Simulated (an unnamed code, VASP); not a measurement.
# MoS2 in two plane-wave programs, part 2 of 2

One calculation is typed for both programs; each brings its own data sets and cutoff. How far apart do they land?  The cell is taken from a series of runs on this material, whose earlier steps may have relaxed or scaled it; both programs get it as it stands.

VASP 6.6.1 and the unnamed code.

So far. Step 4 (Differences): The forces differ by 0.2 meV/Å r.m.s., which is 0.1 % of the r.m.s. force of 0.26 eV/Å (both taken over all components).

### 6. VASP: single point, PBEsol, spin-orbit coupling

Level of this step: PBEsol, spin-orbit coupling, no spin polarisation; plane waves and PAW (S_GW, Mo_sv_GW) (VASP).

With cell and atoms fixed, the geometry can't cause a difference; cores, projectors, grids and the points listed under the comparison can.

The input, INCAR:

```
SYSTEM = MoS2
PREC = Accurate
ENCUT = 560
EDIFF = 1E-06
NELM = 100
ISMEAR = 0
SIGMA = 0.05
LREAL = .FALSE.
ALGO = Normal
GGA = PS
LNONCOLLINEAR = .TRUE.
MAGMOM = 0 0 0 0 0 0 0 0 0
NBANDS = 38
GGA_COMPAT = .FALSE.
LASPH = .TRUE.
LSORBIT = .TRUE.
LMAXMIX = 4
LORBIT = 11
LWAVE = .FALSE.
LCHARG = .FALSE.
KPAR = 2
ISIF = 0
LDIPOL = .TRUE.
IDIPOL = 3
DIPOL = 0.5 0.5 0.5
LVHAR = .TRUE.
```

The input, POSCAR:

```
MoS2
1.0
    3.1690000000      0.0000000000      0.0000000000
   -1.5845000000      2.7444345050      0.0000000000
    0.0000000000      0.0000000000     18.1302960000
S Mo
2 1
Direct
    0.6666666670      0.3333333330      0.5863277690
    0.6666666670      0.3333333330      0.4136722310
    0.3333333330      0.6666666670      0.5000000000
```

The input, KPOINTS:

```
Automatic mesh
0
Gamma
9 9 1
0 0 0
```

Potentials, in the order of the species: S_GW and Mo_sv_GW (PBE family, release 64).

Started as:

```
$ mpirun -np 2 vasp_ncl
```

Numbers of over 12 decimals in the logs are rounded to 6 here.

Log:

```text
[banner, memory and clock lines left out]
running    2 mpi-ranks, on    1 nodes
[...]
[... a notice as in an earlier step ...]

 LDA part: xc-table for (Slater+PW92), standard interpolation
 POSCAR, INCAR and KPOINTS ok, starting setup
[...]
entering main loop
       N       E                     dE             d eps       ncg     rms          rms(c)
DAV:   1     0.259558832978E+03    0.25956E+03   -0.12509E+04  1668   0.119E+03
DAV:   2     0.102945307682E+02   -0.24926E+03   -0.23617E+03  2194   0.471E+02
DAV:   3    -0.253047541684E+02   -0.35599E+02   -0.35309E+02  2088   0.153E+02
DAV:   4    -0.278415990868E+02   -0.25368E+01   -0.25216E+01  2576   0.547E+01
[...]
DAV:  22    -0.243577201338E+02   -0.33476E-05   -0.13222E-07  1322   0.287E-03    0.234E-04
DAV:  23    -0.243577218600E+02   -0.17262E-05   -0.82631E-08  1212   0.216E-03    0.183E-04
DAV:  24    -0.243577227582E+02   -0.89822E-06   -0.68189E-08  1120   0.202E-03
   1 F= -.24357723E+02 E0= -.24357723E+02  d E =-.521155E-12  mag=    -0.0000     0.0000    -0.0000
```

Hardware: 2 MPI ranks of AMD EPYC 7R43 (Zen 3), shared host.

OUTCAR, selected parts (step 6):

```text
 POSITION                                       TOTAL-FORCE (eV/Angst)
 -----------------------------------------------------------------------------------
      1.58450      0.91481     10.63030         0.000000      0.000000     -0.292715
      1.58450      0.91481      7.50000         0.000000     -0.000000      0.292715
     -0.00000      1.82962      9.06515        -0.000000      0.000000      0.000000
 -----------------------------------------------------------------------------------
    total drift:                                0.000004     -0.000002     -0.000000

  FREE ENERGIE OF THE ION-ELECTRON SYSTEM (eV)
  ---------------------------------------------------
  free  energy   TOTEN  =       -24.3577227582 eV

  energy  without entropy=      -24.3577227582  energy(sigma->0) =      -24.35772276

 magnetization (x)
# of ion       s       p       d       f       tot
--------------------------------------------------
    1       -0.000   0.000   0.000   0.000  -0.000
    2        0.000   0.000  -0.000   0.000   0.000
    3       -0.000  -0.000   0.000   0.000  -0.000
--------------------------------------------------
tot         -0.000   0.000  -0.000   0.000   0.000

 magnetization (y)
# of ion       s       p       d       f       tot
--------------------------------------------------
    1        0.000  -0.000   0.000   0.000  -0.000
    2        0.000   0.000   0.000   0.000   0.000
    3       -0.000   0.000  -0.000   0.000  -0.000
--------------------------------------------------
tot         -0.000   0.000  -0.000   0.000  -0.000

 magnetization (z)
# of ion       s       p       d       f       tot
--------------------------------------------------
    1       -0.000   0.000   0.000   0.000   0.000
    2       -0.000  -0.000  -0.000   0.000  -0.000
    3        0.000   0.000   0.000   0.000   0.000
--------------------------------------------------
tot         -0.000   0.000  -0.000   0.000  -0.000

[... 3 further parts left out ...]
[key lines of the parts left out:]
E-fermi :  -1.3686
```

### 7. The unnamed code: single point, PBEsol, spin-orbit coupling

The same cell, functional, mesh and smearing now go to the unnamed code, which takes its cutoff from its data sets.

The cell is taken from a series of runs on this material, whose earlier steps may have relaxed or scaled it; both programs get it as it stands.

The input, input.yaml:

```yaml
crystal:
  lattice:
    - [3.169, 0.0, 0.0]
    - [-1.5845, 2.744434505, 0.0]
    - [0.0, 0.0, 18.130296]
  atoms:
    - { symbol: S, position: [0.666666667, 0.333333333, 0.586327769] }
    - { symbol: S, position: [0.666666667, 0.333333333, 0.413672231] }
    - { symbol: Mo, position: [0.333333333, 0.666666667, 0.5] }
hamiltonian:
  xc: pbesol
  pseudopotentials: { kind: paw_fr }
magnetization:
  noncollinear: true
  spin_orbit: true
kpoints:
  mp_grid: { grid: [9, 9, 1] }
scf:
  occupations: { method: gaussian, width: 0.05 }
  n_extra_bands: 8
efield:
  axis: 3
  dipole_correction: true
  ramp_width: 0.04
output:
  forces: true
  eigenvalues: true
```

Started as:

```
$ dft run input.yaml --threads 2 --pin off --max-ram 4608MiB --backend cpu --events-out ev --progress --plain --runs-dir out
```

Log:

```text
[...]
non-collinear run that drives no moment, with spin-orbit: no starting moment large enough to seed its density (crystal.atoms[].spin), no starting occupations that ask for one, no magnetisation constraint and no magnetic field, so the semilocal B_xc is pinned to zero
Crystal: 3 atoms, lattice volume = 157.681 Å³
[...]
k-point 1: bands = [... 22 lower, -1.5694, -1.5694, -0.6240, -0.6240, 2.0809, 2.0809, 2.1360, 2.1360, ... 4 higher]
  k-point 2: bands = [... 22 lower, -1.7085, -1.7085, -1.0846, -1.0846, 1.6761, 1.6761, 1.9843, 1.9843, ... 4 higher]
  k-point 11: bands = [... 22 lower, -2.6556, -2.6320, -0.5751, -0.4280, 1.2216, 1.2244, 2.5191, 2.5519, ... 4 higher]
[key lines of the parts left out:]
SCF converged after 10 iterations
Magnetization: |M| = 0.0000 μB,  M = (+0.0000, +0.0000, +0.0000) μB
Free energy (F): -6671.284522 eV
Fermi energy:    0.396728 eV
Dipole field:    D = -0.000034 V/Å  (p = -0.000029 e·Å, saw-weighted, corrected)
Work function:   Φ+ = 5.0818 eV   Φ− = 5.0812 eV
```

Run time: 7.6 s. Hardware: 2 threads of Intel Xeon Platinum 8375C at 2.90GHz (Ice Lake), shared host; peak memory 0.76 GiB.

### 8. Comparison

What differs besides the data sets and the points named for the pairs above, as far as they apply: spin-orbit coupling enters by fully relativistic files in the unnamed code and inside the spheres in VASP; the cutoff is 420 eV in the unnamed code and 560 eV in VASP; the unnamed code makes its cores anew for this functional, VASP keeps those of its PBE data sets. Total energies have different zeros and are not compared.

The two programs side by side:

```tsv
quantity	unnamed code	VASP	difference
gap on the k mesh (eV)	1.650	1.650	-0.001
```

Forces (eV/Å; atoms numbered as in POSCAR):

```tsv
atom	unnamed code x, y, z	VASP x, y, z
S1	0.000, 0.000, -0.312	0.000, 0.000, -0.293
S2	0.000, 0.000, 0.312	0.000, 0.000, 0.293
Mo3	0.000, 0.000, 0.000	0.000, 0.000, 0.000
```

The forces differ by 9.0 meV/Å r.m.s., which is 6.5 % of the r.m.s. force of 0.14 eV/Å (both taken over all components).

### 9. What moves the difference

How far does this hang on the set-up? Further runs change one program's set-up at a time, as the table lists.

```tsv
run	r.m.s. force difference (meV/Å)
as above	9
VASP with the data sets S_h and Mo_sv and a cutoff of 650 eV	9.2
```

### 10. Outcome

| Property | Result |
| --- | --- |
| r.m.s. force difference (single point, LDA) | 0.095 % of the r.m.s. force |
| r.m.s. force difference (single point, PBEsol, spin-orbit coupling) | 9 meV/Å |

The r.m.s. force difference is 9 meV/Å (single point, PBEsol, spin-orbit coupling), within the 12 meV/Å picked in this series as the mark of a large difference. For single point, LDA: no further run halves the r.m.s. force difference (one raises it to 7.6 % of the r.m.s. force). For single point, PBEsol, spin-orbit coupling: no further run halves the r.m.s. force difference. How closely two codes agree says nothing of how well the functional describes the real material.

[Lines on the potential files, build, host, timing and source positions are cut from VASP's logs without a mark.]

[Logs are printed without paths, hosts, clocks, repeated set-up lines and the standing remarks that a program may print on its own settings, such as how far it seeks lower states.]

[Hosts, paths, dates, database ids (printed as entryN), source tags and the programs' standing remarks are cut or masked in the printed files.]
